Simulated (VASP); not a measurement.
# Vibrations of TiSb2 at several levels of theory, part 3 of 3

Aim: the vibrations of TiSb2 at the zone centre, at several levels of theory. The starting structure is a measured crystal structure from the Crystallography Open Database.

VASP 6.6.1.

Results so far: LDA A2g (2) 293.6 cm⁻¹; LDA at the measured cell A2g (2) 266.5 cm⁻¹.

### 4. Modes with PBEsol

Level of this step: PBEsol; plane waves and PAW (Sb, Ti_sv) (VASP).

PBEsol restores the gradient expansion of exchange and is tuned for the cells of solids. The cell comes from a relaxation at this level, not shown (125.85 Å³).

File INCAR:

```
SYSTEM = TiSb2
PREC = Accurate
ENCUT = 450
EDIFF = 1E-08
NELM = 100
ISMEAR = 1
SIGMA = 0.15
LREAL = .FALSE.
ALGO = Normal
GGA = PS
NBANDS = 28
LORBIT = 11
LWAVE = .FALSE.
LCHARG = .FALSE.
KPAR = 4
IBRION = 8
ISIF = 2
```

File POSCAR:

```
TiSb2
1.0
   -3.3184135678      3.3184135678      2.8571312727
    3.3184135678     -3.3184135678      2.8571312727
    3.3184135678      3.3184135678     -2.8571312727
Sb Ti
4 2
Direct
    0.8469305120      0.6530694880      0.5000000000
    0.3469305120      0.8469305120      0.1938610240
    0.1530694880      0.3469305120      0.5000000000
    0.6530694880      0.1530694880      0.8061389760
    0.7500000000      0.7500000000      0.0000000000
    0.2500000000      0.2500000000      0.0000000000
```

File KPOINTS:

```
Automatic mesh
0
Gamma
8 8 8
0 0 0
```

PAW data sets: Sb and Ti_sv (PBE family, release 64).

On the command line:

```bash
$ mpirun -np 4 vasp_std
```

The log of the run:

```text
[banner, memory and clock lines left out]
running    4 mpi-ranks, on    1 nodes
[...]
|                                                                             |
|               ----> ADVICE to this user running VASP <----                  |
|                                                                             |
|     You enforced a specific xc type in the INCAR file but a different       |
|     [... a line on the potential file left out ...]
|     I HOPE YOU KNOW WHAT YOU ARE DOING!                                     |
|                                                                             |

 LDA part: xc-table for (Slater+PW92), standard interpolation
 POSCAR, INCAR and KPOINTS ok, starting setup
[...]
entering main loop
       N       E                     dE             d eps       ncg     rms          rms(c)
DAV:   1     0.405823232749E+03    0.40582E+03   -0.18094E+04  3328   0.137E+03
DAV:   2     0.118393808243E+02   -0.39398E+03   -0.38498E+03  3488   0.402E+02
[...]
RMM:  24    -0.739762830861E+00   -0.52491E-07   -0.11987E-06 22558   0.130E-03    0.643E-05
RMM:  25    -0.739762860060E+00   -0.29199E-07   -0.10094E-06 22496   0.124E-03    0.679E-05
RMM:  26    -0.739762889704E+00   -0.29644E-07   -0.90604E-07 22476   0.118E-03    0.709E-05
 first order change of Fermi-energy  -0.44039E-03
 force on displaced ion       5 direction 1 :  -9.987   0.000   0.000
 Linear response progress:
  Degree of freedom:   4/  4
       N       E                     dE             d eps       ncg     rms          rms(c)
RMM:   1    -0.666762706944E+00   -0.66676E+00    0.21587E+01  4431   0.119E+02
RMM:   2    -0.607637249105E+00    0.59125E-01   -0.52920E-01  7810   0.474E+00    0.198E-01
RMM:   3    -0.606915626603E+00    0.72162E-03   -0.30457E-02  8619   0.115E+00    0.911E-02
RMM:   4    -0.608295160460E+00   -0.13795E-02   -0.15347E-02 10866   0.507E-01    0.345E-02
[...]
RMM:  19    -0.609775393033E+00   -0.87474E-06   -0.43197E-06 10955   0.185E-03    0.676E-05
RMM:  20    -0.609775492034E+00   -0.99001E-07   -0.41671E-06 11286   0.171E-03    0.752E-05
RMM:  21    -0.609775588716E+00   -0.96682E-07   -0.36812E-06 11254   0.161E-03    0.734E-05
 first order change of Fermi-energy   0.19558E-03
 force on displaced ion       5 direction 3 :   0.000   0.000  -9.232
 Linear response finished
```

Elapsed: 21 min, on 4 MPI ranks of AMD EPYC 7R43, shared host; peak memory 3.6 GiB.

Parts of OUTCAR (step 4):

```text
  Total       -0.0009741     -0.0009741     -0.0183701      0.0000000      0.0000000      0.0000000
  in kB       -0.0124008     -0.0124008     -0.2338678      0.0000000      0.0000000      0.0000000
  external PRESSURE =      -0.0862231 kB  Pullay stress =       0.0000000 kB

 POSITION                                       TOTAL-FORCE (eV/Angst)
 -----------------------------------------------------------------------------------
      1.01590      2.30252      2.85713         0.000135     -0.000135     -0.000000
      2.30252     -1.01590      2.85713        -0.000135     -0.000135      0.000000
      2.30252      1.01590      0.00000        -0.000135      0.000135     -0.000000
      1.01590      4.33431      0.00000         0.000135      0.000135     -0.000000
      0.00000      0.00000      4.28570        -0.000000      0.000000     -0.000000
      0.00000      0.00000      1.42857         0.000000      0.000000     -0.000000
 -----------------------------------------------------------------------------------
    total drift:                               -0.000000     -0.000000      0.000000

[... 1 part as in an earlier step ...]

[... 1 further part left out ...]
```

With PBEsol the modes are at the top A2g (2) 288.8, Eg (2) 265.3 cm⁻¹, at the bottom B1u 104.5, Eg (1) 88.7 cm⁻¹, with 7 more of the listed ones between; the largest shift is -5.4 cm⁻¹, in Eg (2), from LDA.

### 5. Modes with PBE

PBE, the usual starting point, adds the gradient of the density. The cell comes from a relaxation at this level, not shown (131.18 Å³).

INCAR, as its differences from that of step 4:

```diff
@@ -9,3 +9,3 @@
 ALGO = Normal
-GGA = PS
+GGA = PE
 NBANDS = 28
```

File POSCAR:

```
TiSb2
1.0
   -3.3609767345      3.3609767345      2.9032242395
    3.3609767345     -3.3609767345      2.9032242395
    3.3609767345      3.3609767345     -2.9032242395
Sb Ti
4 2
Direct
    0.8472792427      0.6527207573      0.5000000000
    0.3472792427      0.8472792427      0.1945584854
    0.1527207573      0.3472792427      0.5000000000
    0.6527207573      0.1527207573      0.8054415146
    0.7500000000      0.7500000000      0.0000000000
    0.2500000000      0.2500000000      0.0000000000
```

KPOINTS is that of step 4.

On the command line:

```bash
$ mpirun -np 4 vasp_std
```

The log of the run:

```text
[banner, memory and clock lines left out]
running    4 mpi-ranks, on    1 nodes
[...]
LDA part: xc-table for (Slater+PW92), standard interpolation
 POSCAR, INCAR and KPOINTS ok, starting setup
[...]
entering main loop
       N       E                     dE             d eps       ncg     rms          rms(c)
DAV:   1     0.410957938556E+03    0.41096E+03   -0.18049E+04  3328   0.137E+03
DAV:   2     0.153015568608E+02   -0.39566E+03   -0.38658E+03  3492   0.401E+02
DAV:   3    -0.323262624988E+02   -0.47628E+02   -0.46771E+02  5448   0.123E+02
DAV:   4    -0.367928529236E+02   -0.44666E+01   -0.44419E+01  5208   0.323E+01
[...]
DAV:  16    -0.345759505324E+02    0.11575E-07   -0.24303E-08  3200   0.107E-03    0.110E-04
DAV:  17    -0.345759505547E+02   -0.22288E-07   -0.37033E-09  2304   0.449E-04    0.584E-05
DAV:  18    -0.345759505617E+02   -0.70163E-08   -0.18214E-09  2300   0.347E-04
   1 F= -.34575951E+02 E0= -.34576973E+02  d E =0.306633E-02
 Linear response reoptimize wavefunctions to high precision
[...]
RMM:  12    -0.751136695738E+00   -0.24074E-05   -0.82579E-06 22353   0.716E-03    0.240E-04
RMM:  13    -0.751138294442E+00   -0.15987E-05   -0.60884E-06 22194   0.518E-03    0.236E-04
RMM:  14    -0.751139700545E+00   -0.14061E-05   -0.42028E-06 22025   0.402E-03    0.214E-04
 first order change of Fermi-energy  -0.47026E-03
 force on displaced ion       5 direction 1 :  -8.911  -0.000   0.000
 Linear response progress:
  Degree of freedom:   4/  4
       N       E                     dE             d eps       ncg     rms          rms(c)
RMM:   1    -0.681935099675E+00   -0.68194E+00    0.19963E+01  4431   0.120E+02
RMM:   2    -0.623346962277E+00    0.58588E-01   -0.52006E-01  7734   0.467E+00    0.193E-01
RMM:   3    -0.622648260583E+00    0.69870E-03   -0.30576E-02  8595   0.114E+00    0.891E-02
RMM:   4    -0.624158503136E+00   -0.15102E-02   -0.15932E-02 10939   0.501E-01    0.371E-02
[...]
RMM:  21    -0.625744530862E+00   -0.12914E-06   -0.21224E-06 11059   0.136E-03    0.702E-05
RMM:  22    -0.625744657797E+00   -0.12693E-06   -0.16252E-06 10888   0.128E-03    0.697E-05
RMM:  23    -0.625744700973E+00   -0.43176E-07   -0.16847E-06 11357   0.120E-03    0.735E-05
 first order change of Fermi-energy   0.23112E-03
 force on displaced ion       5 direction 3 :   0.000   0.000  -8.086
 Linear response finished
```

The job ended after 22 min (4 MPI ranks; peak memory 3.7 GiB; 88 min of CPU time).

From OUTCAR (step 5):

```text
  Total        0.0163287      0.0163287      0.0111233      0.0000000      0.0000000      0.0000000
  in kB        0.1994297      0.1994297      0.1358538      0.0000000      0.0000000      0.0000000
  external PRESSURE =       0.1782377 kB  Pullay stress =       0.0000000 kB

 POSITION                                       TOTAL-FORCE (eV/Angst)
 -----------------------------------------------------------------------------------
      1.02658      2.33439      2.90322        -0.000839      0.000839      0.000000
      2.33439     -1.02658      2.90322         0.000839      0.000839      0.000000
      2.33439      1.02658      0.00000         0.000839     -0.000839     -0.000000
      1.02658      4.38756      0.00000        -0.000839     -0.000839     -0.000000
      0.00000      0.00000      4.35484        -0.000000     -0.000000     -0.000000
      0.00000      0.00000      1.45161        -0.000000      0.000000     -0.000000
 -----------------------------------------------------------------------------------
    total drift:                               -0.000000     -0.000000      0.000000

[... 1 part as in an earlier step ...]

[... 1 further part left out ...]
```

With PBE the modes are at the top A2g (2) 271.2, Eg (2) 250.4 cm⁻¹, at the bottom B1u 98.1, Eg (1) 83.8 cm⁻¹, with 7 more of the listed ones between; the largest shift is -22.4 cm⁻¹, in A2g (2), from LDA.

### 6. The runs compared

```
                     run  A2g (2)  Eg (2)  Eu (2)    A2u    B1g  Eu (1)    B1u  Eg (1)  core minutes
                     LDA    293.6   270.7   245.6  184.7  133.4   113.5  106.7    91.9          92.9
LDA at the measured cell    266.5   250.8   227.0  168.8  124.1   106.5   95.5    83.6          88.5
                  PBEsol    288.8   265.3   240.2  181.5  131.1   110.6  104.5    88.7          85.9
                     PBE    271.2   250.4   226.4  169.2  124.8   105.5   98.1    83.8          87.9
```

Modes are in cm⁻¹, degenerate ones as one, matched between runs by symmetry and order. A number in brackets counts the listed modes of one symmetry from the lowest. The symmetry labels come from an automatic analysis and can be wrong where levels nearly coincide. Between the highest four and the lowest four, 3 more are left out. Core minutes are wall time times ranks of the run shown, on a shared host.

### 7. Results

```
A2g (2), LDA                      : 293.6 cm⁻¹
Eg (1), LDA                       : 91.9 cm⁻¹
A2g (2), LDA at the measured cell : 266.5 cm⁻¹
Eg (1), LDA at the measured cell  : 83.6 cm⁻¹
A2g (2), PBEsol                   : 288.8 cm⁻¹
Eg (1), PBEsol                    : 88.7 cm⁻¹
A2g (2), PBE                      : 271.2 cm⁻¹
Eg (1), PBE                       : 83.8 cm⁻¹
```

What this shows: Among the runs matched mode by mode, on the cells relaxed at each level, the A2g (2) mode of TiSb2, the highest of the listed ones in the run with LDA, lies between 271 cm⁻¹ (PBE) and 294 cm⁻¹ (LDA). Among the runs matched mode by mode, on the cells relaxed at each level, the Eg (1) mode of TiSb2, the lowest of the listed ones in the run with LDA, lies between 83.8 cm⁻¹ (PBE) and 91.9 cm⁻¹ (LDA). Taking the measured cell, +4.5 % in volume, instead of the one relaxed with LDA moves A2g (2) by -27.1 cm⁻¹. These runs have no gap, or one under 0.08 eV; such runs hang more on mesh and smearing, and if the crystal is a semiconductor, they miss the splitting by its long-range field. The frequencies are harmonic. Further runs on this material are not shown.

[Lines on the potential files, build, host, timing and source positions are cut from VASP's logs without a mark.]

[Logs are printed without paths, hosts, clocks, repeated set-up lines and the standing remarks that a program may print on its own settings, such as how far it seeks lower states.]

[Hosts, paths, dates, database ids (printed as entryN), source tags and the programs' standing remarks are cut or masked in the printed files.]
